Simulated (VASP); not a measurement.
# BePd (P4/mmm) in VASP: a series of runs, part 2 of 2

VASP 6.6.1.

**3. Single point, r2SCAN (strain +0.000 along x and y, -0.080 along z)**

POSCAR

```
BePd
1.0
    2.8130000000      0.0000000000      0.0000000000
    0.0000000000      2.8130000000      0.0000000000
    0.0000000000      0.0000000000      2.5879600000
Be Pd
1 1
Direct
    0.0000000000      0.0000000000      0.0000000000
    0.5000000000      0.5000000000      0.5000000000
```

INCAR.step1

```
PREC = Accurate
ENCUT = 520
ISMEAR = 0
SIGMA = 0.15
LREAL = F
LASPH = T
NELM = 60
NBANDS = 13
GGA = PE
ALGO = Normal
EDIFF = 1E-4
LWAVE = T
LCHARG = F
```

INCAR.step2

```
PREC = Accurate
ENCUT = 520
EDIFF = 1E-6
ISMEAR = 0
SIGMA = 0.15
LREAL = F
LASPH = T
NELM = 60
ALGO = Normal
ISIF = 2
LWAVE = F
LCHARG = F
METAGGA = R2SCAN
LMIXTAU = T
NBANDS = 13
ISTART = 1
```

KPOINTS

```
regular mesh
0
Gamma
  16 16 16
```

Potentials or basis: VASP PAW PBE potentials, release 64 (Be, Pd).

Run with:

```sh
$ cat potpaw_PBE.64/Be/POTCAR potpaw_PBE.64/Pd/POTCAR > POTCAR
$ cp INCAR.step1 INCAR
$ mpirun -np 1 vasp_std > vasp.out
$ cp INCAR.step2 INCAR
$ mpirun -np 1 vasp_std > vasp.out
```

OUTCAR:

```text
PREC = Accurate
   ENCUT = 520
   EDIFF = 1E-6
   ISMEAR = 0
   LREAL = F
   LASPH = T
   NELM = 60
   ISIF = 2
   METAGGA = R2SCAN
   ISTART = 1

 ion  position               nearest neighbor table
   1  0.000  0.000  0.000-   2 2.37   2 2.37   2 2.37   2 2.37   2 2.37   2 2.37   2 2.37   2 2.37

   2  0.500  0.500  0.500-   1 2.37   1 2.37   1 2.37   1 2.37   1 2.37   1 2.37   1 2.37   1 2.37

  LATTYP: Found a simple tetragonal cell.
 ALAT       =     2.8130000000
 C/A-ratio  =     0.9200000000

  Lattice vectors:

 A1 = (   2.8130000000,   0.0000000000,   0.0000000000)
 A2 = (   0.0000000000,   2.8130000000,   0.0000000000)
 A3 = (   0.0000000000,   0.0000000000,   2.5879600000)

Analysis of symmetry for initial positions (statically):
=====================================================================
 Subroutine PRICEL returns:
 Original cell was already a primitive cell.

 Routine SETGRP: Setting up the symmetry group for a
 simple tetragonal supercell.

 Subroutine GETGRP returns: Found 16 space group operations
 (whereof 16 operations were pure point group operations)
 out of a pool of 16 trial point group operations.

The static configuration has the point symmetry D_4h.

Analysis of symmetry for dynamics (positions and initial velocities):
=====================================================================
 Subroutine PRICEL returns:
 Original cell was already a primitive cell.

 Routine SETGRP: Setting up the symmetry group for a
 simple tetragonal supercell.

 Subroutine GETGRP returns: Found 16 space group operations
 (whereof 16 operations were pure point group operations)
 out of a pool of 16 trial point group operations.

The dynamic configuration has the point symmetry D_4h.

 Subroutine INISYM returns: Found 16 space group operations
 (whereof 16 operations are pure point group operations),
 and found     1 'primitive' translations

----------------------------------------------------------------------------------------

                                     Primitive cell

  volume of cell :      20.4784

  direct lattice vectors                    reciprocal lattice vectors
     2.813000000  0.000000000  0.000000000     0.355492357  0.000000000  0.000000000
     0.000000000  2.813000000  0.000000000     0.000000000  0.355492357  0.000000000
     0.000000000  0.000000000  2.587960000     0.000000000  0.000000000  0.386404736

  length of vectors
     2.813000000  2.813000000  2.587960000     0.355492357  0.355492357  0.386404736

  position of ions in fractional coordinates (direct lattice)
     0.000000000  0.000000000  0.000000000
     0.500000000  0.500000000  0.500000000

  ion indices of the primitive-cell ions
   primitive index   ion index
                 1           1
                 2           2

----------------------------------------------------------------------------------------

 KPOINTS: regular mesh

Automatic generation of k-mesh.
 Grid dimensions read from file:
 generate k-points for:   16   16   16

 Generating k-lattice:

[... 40 lines left out ...]
  0.437500  0.125000  0.000000      8.000000
  0.500000  0.125000  0.000000      4.000000
 [... further k-points ...]
   k-points           NKPTS =    405   k-points in BZ     NKDIM =    405   number of bands    NBANDS=     13
   number of dos      NEDOS =    301   number of ions     NIONS =      2
   total plane-waves  NPLWV =  11520
   dimension x,y,z NGX =    24 NGY =   24 NGZ =   20
   dimension x,y,z NGXF=    48 NGYF=   48 NGZF=   40
   ions per type =               1   1
   NGX,Y,Z   is equivalent  to a cutoff of  14.18, 14.18, 12.85 a.u.
   NGXF,Y,Z  is equivalent  to a cutoff of  28.37, 28.37, 25.70 a.u.
 SYSTEM =  unknown system
   PREC   = accura    normal or accurate (medium, high low for compatibility)
   ISTART =      1    job   : 0-new  1-cont  2-samecut
   ICHARG =      0    charge: 1-file 2-atom 10-const
   ISPIN  =      1    spin polarized calculation?
   LNONCOLLINEAR =      F non collinear calculations
   LSORBIT =      F    spin-orbit coupling
[... 16 lines left out ...]
   EMIN   =  10.00;   EMAX   =-10.00  energy-range for DOS
   EFERMI =   0.00;   METHOD = LEGACY
   ISMEAR =     0;   SIGMA  =   0.15  broadening in eV -4-tet -1-fermi 0-gaus
   EFERMI_NEDOS =   21; number of points for ismear=-14 and -15
   IALGO  =     38    algorithm
   IMIX   =      4    mixing-type and parameters
     AMIX     =   0.40;   BMIX     =  1.00
     AMIX_MAG =   1.60;   BMIX_MAG =  1.00
  volume/ion in A,a.u.               =      10.24        69.10
  Fermi-wavevector in a.u.,A,eV,Ry     =   1.369944  2.588819 25.534698  1.876747
  Thomas-Fermi vector in A             =   2.495775
   LORBIT       =      0    0 simple, 1 ext, 2 COOP (PROOUT), +10 PAW based schemes
   METAGGA = R2SCAN    functional components
   LHFCALC =     F    Hartree Fock is set to
   AEXX    =    0.0000 exact exchange contribution
   IVDW    =     0    specifies the selected vdW correction
   LEPSILON=     F    determine dielectric tensor
   LRPA    =     F    only Hartree local field effects (RPA)
 non-spin polarized calculation
 Gauss-broadening in eV      SIGMA  =   0.15
  energy-cutoff  :      520.00
  volume of cell :       20.48
 maximum number of plane-waves:       568
 NGX is ok and might be reduce to    24
   NGX = 11   NGY = 11   NGZ =  9

 number of electron      12.0000003 magnetization

 Free energy of the ion-electron system (eV)
  ---------------------------------------------------
  ext. energy  EPLUGINS =         0.00000000
  ---------------------------------------------------
  free energy    TOTEN  =       -28.29234411 eV

  energy without entropy =      -28.28468754  energy(sigma->0) =      -28.28851582

 E-fermi :  10.9989     XC(G=0): -13.9456

 val. band max:       10.9937973643   @ k =   0.4375   0.1250   0.0625
 cond. band min:      11.0225239162   @ k =   0.4375   0.0625   0.1250
 fundamental gap:      0.0287265519
 Fermi energy:        10.9988584353

 k-point     1 :       0.0000    0.0000    0.0000
  band No.  band energies     occupation
      1       0.2030      2.00000
      2       4.4658      2.00000
      3       4.7209      2.00000
      4       8.1841      2.00000
      5       8.6986      2.00000
      6       8.6986      2.00000
      7      16.2145      0.00000
      8      16.2145      0.00000
      9      19.0935      0.00000
     10      26.1067      0.00000
     11      26.4937      0.00000
     12      30.8801      0.00000
     13      32.2427      0.00000
[... 354 lines left out ...]
  band No.  band energies     occupation
      1       3.3512      2.00000
      2       4.7681      2.00000
      3       5.1925      2.00000
      4       7.0229      2.00000
      5       7.4033      2.00000
      6       8.6604      2.00000
      7      10.7092      1.99368
      8      20.2322      0.00000
      9      23.5327      0.00000
     10      23.5841      0.00000
     11      25.5256      0.00000
     12      29.2361      0.00000
     13      30.0022      0.00000

 [... further k-points ...]

------------------------ aborting loop because EDIFF is reached ----------------------------------------

  FORCE on cell =-STRESS in cart. coord.  units (eV):
  Direction    XX          YY          ZZ          XY          YZ          ZX
  --------------------------------------------------------------------------------------
  -------------------------------------------------------------------------------------
  Total        1.7520423      1.7520423      4.7128814      0.0000000      0.0000000      0.0000000
  in kB      137.0749685    137.0749685    368.7228644      0.0000000      0.0000000      0.0000000
  external PRESSURE =     214.2909338 kB  Pullay stress =       0.0000000 kB

 VOLUME and BASIS-vectors are now :
 -----------------------------------------------------------------------------
  energy-cutoff  :      520.00
  volume of cell :       20.48
      direct lattice vectors                 reciprocal lattice vectors
     2.813000000  0.000000000  0.000000000     0.355492357  0.000000000  0.000000000
     0.000000000  2.813000000  0.000000000     0.000000000  0.355492357  0.000000000
     0.000000000  0.000000000  2.587960000     0.000000000  0.000000000  0.386404736

 POSITION                                       TOTAL-FORCE (eV/Angst)
 -----------------------------------------------------------------------------------
      0.00000      0.00000      0.00000         0.000000      0.000000      0.000000
      1.40650      1.40650      1.29398         0.000000      0.000000      0.000000
 -----------------------------------------------------------------------------------
    total drift:                                0.000000     -0.000000     -0.000000

  FREE ENERGIE OF THE ION-ELECTRON SYSTEM (eV)
  ---------------------------------------------------
  free  energy   TOTEN  =       -28.2923441126 eV

  energy  without entropy=      -28.2846875372  energy(sigma->0) =      -28.28851582
```

OUTCAR.step1:

```text
PREC = Accurate
   ENCUT = 520
   ISMEAR = 0
   LREAL = F
   LASPH = T
[... 607 lines left out ...]
 -----------------------------------------------------------------------------------
      0.00000      0.00000      0.00000         0.000000      0.000000      0.000000
      1.40650      1.40650      1.29398         0.000000      0.000000      0.000000
 -----------------------------------------------------------------------------------
    total drift:                                0.000000     -0.000000     -0.000000

  FREE ENERGIE OF THE ION-ELECTRON SYSTEM (eV)
  ---------------------------------------------------
  free  energy   TOTEN  =        -9.9451338810 eV

  energy  without entropy=       -9.9371716915  energy(sigma->0) =       -9.94115279
```

OSZICAR.step1:

```text
N       E                     dE             d eps       ncg     rms          rms(c)
DAV:   1     0.499063399418E+02    0.49906E+02   -0.64173E+03 10602   0.888E+02
DAV:   2    -0.993824931834E+01   -0.59845E+02   -0.56052E+02 12510   0.192E+02
DAV:   3    -0.109714634577E+02   -0.10332E+01   -0.10309E+01 13070   0.257E+01
DAV:   4    -0.109778521837E+02   -0.63887E-02   -0.63881E-02 12699   0.230E+00
DAV:   5    -0.109779735135E+02   -0.12133E-03   -0.12133E-03 13165   0.302E-01    0.121E+01
DAV:   6    -0.100553179206E+02    0.92266E+00   -0.71334E+00 12010   0.201E+01    0.373E+00
DAV:   7    -0.996651053649E+01    0.88807E-01   -0.41857E-01 11550   0.549E+00    0.238E+00
DAV:   8    -0.994600853115E+01    0.20502E-01   -0.56603E-03 13230   0.530E-01    0.472E-01
DAV:   9    -0.994512658303E+01    0.88195E-03   -0.10666E-03 14085   0.198E-01    0.385E-02
DAV:  10    -0.994513388096E+01   -0.72979E-05   -0.18430E-05  6655   0.400E-02
   1 F= -.99451339E+01 E0= -.99411528E+01  d E =-.796219E-02
```

Run time: 2.2 min. Hardware: 1 thread of Intel Xeon Platinum 8488C (Sapphire Rapids), shared host; peak memory 0.23 GiB.

What came out:

```
Free energy            : -28.2923 eV
Pressure               : 21.4 GPa
Band gap on the k mesh : zero (bands 6 and 7 overlap by 7.27 eV)
```

Stress tensor (GPa, compression positive):
```
13.71  0.00  0.00
 0.00 13.71  0.00
 0.00  0.00 36.87
```

Caveat: the cell differs from its parent crystal (strain +0.000 along x and y, -0.080 along z); the stress differs along the axes, from 14 to 37 GPa; the PAW data sets were made with another functional, which shifts forces and pressure a little.

**4. Single point, r2SCAN (strain -0.040 along x and y, +0.000 along z)**

POSCAR

```
BePd
1.0
    2.7004800000      0.0000000000      0.0000000000
    0.0000000000      2.7004800000      0.0000000000
    0.0000000000      0.0000000000      2.8130000000
Be Pd
1 1
Direct
    0.0000000000      0.0000000000      0.0000000000
    0.5000000000      0.5000000000      0.5000000000
```

INCAR.step1

```
SYSTEM = BePd
PREC = Accurate
ENCUT = 520
ISMEAR = 0
SIGMA = 0.15
LREAL = .FALSE.
LASPH = .TRUE.
NELM = 100
NBANDS = 13
GGA = PE
ALGO = Normal
EDIFF = 1E-4
LWAVE = .TRUE.
LCHARG = .FALSE.
```

INCAR.step2

```
SYSTEM = BePd
PREC = Accurate
ENCUT = 520
EDIFF = 1E-6
ISMEAR = 0
SIGMA = 0.15
LREAL = .FALSE.
LASPH = .TRUE.
NELM = 100
ALGO = Normal
ISIF = 2
LWAVE = .FALSE.
LCHARG = .TRUE.
METAGGA = R2SCAN
LMIXTAU = .TRUE.
LELF = .TRUE.
LVHAR = .TRUE.
NBANDS = 13
ISTART = 1
```

KPOINTS

```
regular mesh
0
G
  16 16 16
  0 0 0
```

Run with:

```sh
$ cat potpaw_PBE.64/Be/POTCAR potpaw_PBE.64/Pd/POTCAR > POTCAR
$ cp INCAR.step1 INCAR
$ mpirun -np 1 vasp_std > vasp.out
$ cp INCAR.step2 INCAR
$ mpirun -np 1 vasp_std > vasp.out
```

Wall time 3.5 min (1 thread of Intel Xeon Platinum 8259CL at 2.50GHz (Skylake/Cascade Lake), shared host); peak memory 0.23 GiB.

Results (log left out):

| Property | Result |
| --- | --- |
| Free energy | -28.3613 eV |
| Pressure | 19.4 GPa |
| Band gap on the k mesh | zero (bands 6 and 7 overlap by 6.99 eV) |

Stress tensor (GPa, compression positive):
```
20.15  0.00  0.00
 0.00 20.15  0.00
 0.00  0.00 17.85
```

Levels at points of the mesh, in eV from the Fermi level:
```tsv
k point	band 4	band 5	band 6	band 7	band 8	band 9
(0.00, 0.00, 0.00)	-2.70	-2.70	-2.50	5.12	6.48	6.48
(0.50, 0.00, 0.00)	-4.79	-4.35	-2.50	0.34	11.28	11.75
(0.50, 0.50, 0.00)	-4.08	-2.05	-2.05	-1.21	6.81	7.31
(0.00, 0.00, 0.50)	-4.27	-4.27	-2.37	-0.39	11.79	11.79
(0.50, 0.00, 0.50)	-3.64	-2.44	-2.21	-1.48	6.21	6.86
(0.50, 0.50, 0.50)	-1.44	-1.15	5.51	6.13	6.22	6.22
```

Caveat: the cell differs from its parent crystal (strain -0.040 along x and y, +0.000 along z); the cell stands under pressure; the PAW data sets were made with another functional, which shifts forces and pressure a little.

**5. Single point, r2SCAN (strain +0.000 along x and y, -0.040 along z)**

POSCAR

```
BePd
1.0
    2.8130000000      0.0000000000      0.0000000000
    0.0000000000      2.8130000000      0.0000000000
    0.0000000000      0.0000000000      2.7004800000
Be Pd
1 1
Direct
    0.0000000000      0.0000000000      0.0000000000
    0.5000000000      0.5000000000      0.5000000000
```

INCAR.step1

```
PREC = Accurate ; ENCUT = 520
ISMEAR = 0 ; SIGMA = 0.15
LREAL = False ; LASPH = True
NELM = 100 ; NBANDS = 13
GGA = PE ; ALGO = Normal
EDIFF = 1E-4 ; LWAVE = True
LCHARG = False
```

INCAR.step2

```
PREC = Accurate ; ENCUT = 520
EDIFF = 1E-7 ; ISMEAR = 0
SIGMA = 0.15 ; LREAL = False
LASPH = True ; NELM = 100
ALGO = Normal ; ISIF = 2
LWAVE = False ; LCHARG = True
METAGGA = R2SCAN ; LMIXTAU = True
LELF = True ; LVHAR = True
NBANDS = 13 ; ISTART = 1
```

KPOINTS

```
Automatic mesh
0
Gamma
  16 16 16
```

Run with:

```sh
$ cat potpaw_PBE.64/Be/POTCAR potpaw_PBE.64/Pd/POTCAR > POTCAR
$ cp INCAR.step1 INCAR
$ mpirun -np 1 vasp_std > vasp.out
$ cp INCAR.step2 INCAR
$ mpirun -np 1 vasp_std > vasp.out
```

It took 3.6 min on 1 thread of Intel Xeon Platinum 8259CL at 2.50GHz (Skylake/Cascade Lake), shared host; peak memory 0.24 GiB.

The run converged. Its results:

| Property | Result |
| --- | --- |
| Free energy | -28.4290 eV |
| Pressure | 9.3 GPa |
| Band gap on the k mesh | zero (bands 6 and 7 overlap by 6.87 eV) |

Stress tensor (GPa, compression positive):
```
 7.05  0.00  0.00
 0.00  7.05  0.00
 0.00  0.00 13.79
```

Levels at points of the mesh, in eV from the Fermi level:
| k point | band 3 | band 4 | band 5 | band 6 | band 7 | band 8 | band 9 | band 10 |
| --- | --- | --- | --- | --- | --- | --- | --- | --- |
| (0.00, 0.00, 0.00) | -6.08 | -2.67 | -2.45 | -2.45 | 5.53 | 5.53 | 6.88 | 14.89 |
| (0.50, 0.00, 0.00) | -5.33 | -4.37 | -3.93 | -2.31 | -0.17 | 11.09 | 11.83 | 11.92 |
| (0.50, 0.50, 0.00) | -3.44 | -3.44 | -2.25 | -2.25 | -1.52 | 5.70 | 6.38 | 10.44 |
| (0.00, 0.00, 0.50) | -4.85 | -4.43 | -4.43 | -2.46 | 0.53 | 11.29 | 11.29 | 11.74 |
| (0.50, 0.00, 0.50) | -3.87 | -3.68 | -2.09 | -1.85 | -1.28 | 6.35 | 6.82 | 9.52 |
| (0.50, 0.50, 0.50) | -6.96 | -1.41 | -1.13 | 5.35 | 6.05 | 6.05 | 6.15 | 6.99 |

Caveat: the cell differs from its parent crystal (strain +0.000 along x and y, -0.040 along z); the stress differs along the axes, from 7 to 14 GPa; the PAW data sets were made with another functional, which shifts forces and pressure a little.

**6. Single point, r2SCAN (strain -0.040 along x and y, +0.040 along z)**

POSCAR

```
BePd
1.0
    2.7004800000      0.0000000000      0.0000000000
    0.0000000000      2.7004800000      0.0000000000
    0.0000000000      0.0000000000      2.9255200000
Be Pd
1 1
Direct
    0.0000000000      0.0000000000      0.0000000000
    0.5000000000      0.5000000000      0.5000000000
```

INCAR.step1

```
SYSTEM = BePd
PREC     = Accurate       ! precision mode
ENCUT    = 520            ! plane-wave cutoff, eV
ISMEAR   = 0              ! smearing method
SIGMA    = 0.15           ! smearing width, eV
LREAL    = .FALSE.        ! projectors in reciprocal space
LASPH    = .TRUE.         ! aspherical terms in the spheres
NELM     = 100            ! most SCF steps
NBANDS   = 13             ! bands
GGA      = PE             ! functional
ALGO     = Normal         ! electronic algorithm
EDIFF    = 1E-4           ! SCF threshold, eV
LWAVE    = .TRUE.         ! write WAVECAR
LCHARG   = .FALSE.        ! write CHGCAR
```

INCAR.step2

```
SYSTEM = BePd
PREC     = Accurate       ! precision mode
ENCUT    = 520            ! plane-wave cutoff, eV
EDIFF    = 1E-6           ! SCF threshold, eV
ISMEAR   = 0              ! smearing method
SIGMA    = 0.15           ! smearing width, eV
LREAL    = .FALSE.        ! projectors in reciprocal space
LASPH    = .TRUE.         ! aspherical terms in the spheres
NELM     = 100            ! most SCF steps
ALGO     = Normal         ! electronic algorithm
ISIF     = 2              ! what is computed and relaxed
LWAVE    = .FALSE.        ! write WAVECAR
LCHARG   = .TRUE.         ! write CHGCAR
METAGGA  = R2SCAN         ! meta-GGA
LMIXTAU  = .TRUE.       
LELF     = .TRUE.         ! ELF
LVHAR    = .TRUE.       
NBANDS   = 13             ! bands
ISTART   = 1
```

KPOINTS

```
Automatic mesh
0
G
  16 16 16
  0 0 0
```

Potentials or basis: VASP PAW PBE potentials, release 64 (Be, Pd).

Run with:

```sh
$ cat potpaw_PBE.64/Be/POTCAR potpaw_PBE.64/Pd/POTCAR > POTCAR
$ cp INCAR.step1 INCAR
$ mpirun -np 1 vasp_std > vasp.out
$ cp INCAR.step2 INCAR
$ mpirun -np 1 vasp_std > vasp.out
```

It took 3.8 min on 1 thread of Intel Xeon Platinum 8259CL at 2.50GHz (Skylake/Cascade Lake), shared host; peak memory 0.23 GiB.

The run converged. Its results:

- Free energy: -28.4200 eV
- Pressure: 10.2 GPa
- Band gap on the k mesh: zero (bands 6 and 7 overlap by 6.93 eV)

Stress tensor (GPa, compression positive):
```
12.64  0.00  0.00
 0.00 12.64  0.00
 0.00  0.00  5.38
```

Levels at points of the mesh, in eV from the Fermi level:
```csv
k point,band 2,band 3,band 4,band 5,band 6,band 7,band 8,band 9,band 10,band 11
"(0.00, 0.00, 0.00)",-6.19,-6.02,-2.56,-2.56,-2.19,4.37,6.93,6.93,14.35,15.63
"(0.50, 0.00, 0.00)",-5.41,-4.80,-4.77,-3.95,-2.35,0.59,10.76,11.60,12.08,14.12
"(0.50, 0.50, 0.00)",-4.82,-4.00,-4.00,-1.64,-1.64,-0.94,6.98,7.31,8.81,16.16
"(0.00, 0.00, 0.50)",-5.80,-5.69,-3.82,-3.82,-2.10,-0.78,11.70,11.70,12.36,16.54
"(0.50, 0.00, 0.50)",-5.44,-3.55,-3.23,-2.38,-1.95,-1.48,5.91,6.45,10.54,17.79
"(0.50, 0.50, 0.50)",-6.91,-6.91,-1.47,-0.90,5.45,6.07,6.25,6.25,7.05,7.05
```

Caveat: the cell differs from its parent crystal (strain -0.040 along x and y, +0.040 along z); the stress differs along the axes, from 5 to 13 GPa; the PAW data sets were made with another functional, which shifts forces and pressure a little.

**7. Summary**

| cell | gap on the mesh (eV) | pressure (GPa) |
| --- | --- | --- |
| a = 2.700, b = 2.700, c = 2.588 Å, 2 atoms | none | 46.6 |
| a = 2.813, b = 2.813, c = 2.588 Å, 2 atoms | none | 21.4 |
| a = 2.700, b = 2.700, c = 2.813 Å, 2 atoms | none | 19.4 |
| a = 2.813, b = 2.813, c = 2.700 Å, 2 atoms | none | 9.3 |
| a = 2.700, b = 2.700, c = 2.926 Å, 2 atoms | none | 10.2 |

Alike in all rows: task single point; level r2SCAN; potentials or basis VASP PAW PBE potentials, release 64 (Be, Pd); no spin polarisation; k mesh 16 × 16 × 16; cutoff (eV) 520; smearing gaussian 0.15 eV.

Caveats: the PAW data sets were made with another functional, which shifts forces and pressure a little; the stress differs along the axes, from 42 to 55 GPa (at least some runs); the stress differs along the axes, from 14 to 37 GPa (at least some runs); the cell stands under pressure (at least some runs); the stress differs along the axes, from 7 to 14 GPa (at least some runs); the stress differs along the axes, from 5 to 13 GPa (at least some runs).

Absolute energies hang on the potentials; compare differences alone.

The gap in the log of VASP goes by the Fermi energy; the results here count the filled bands.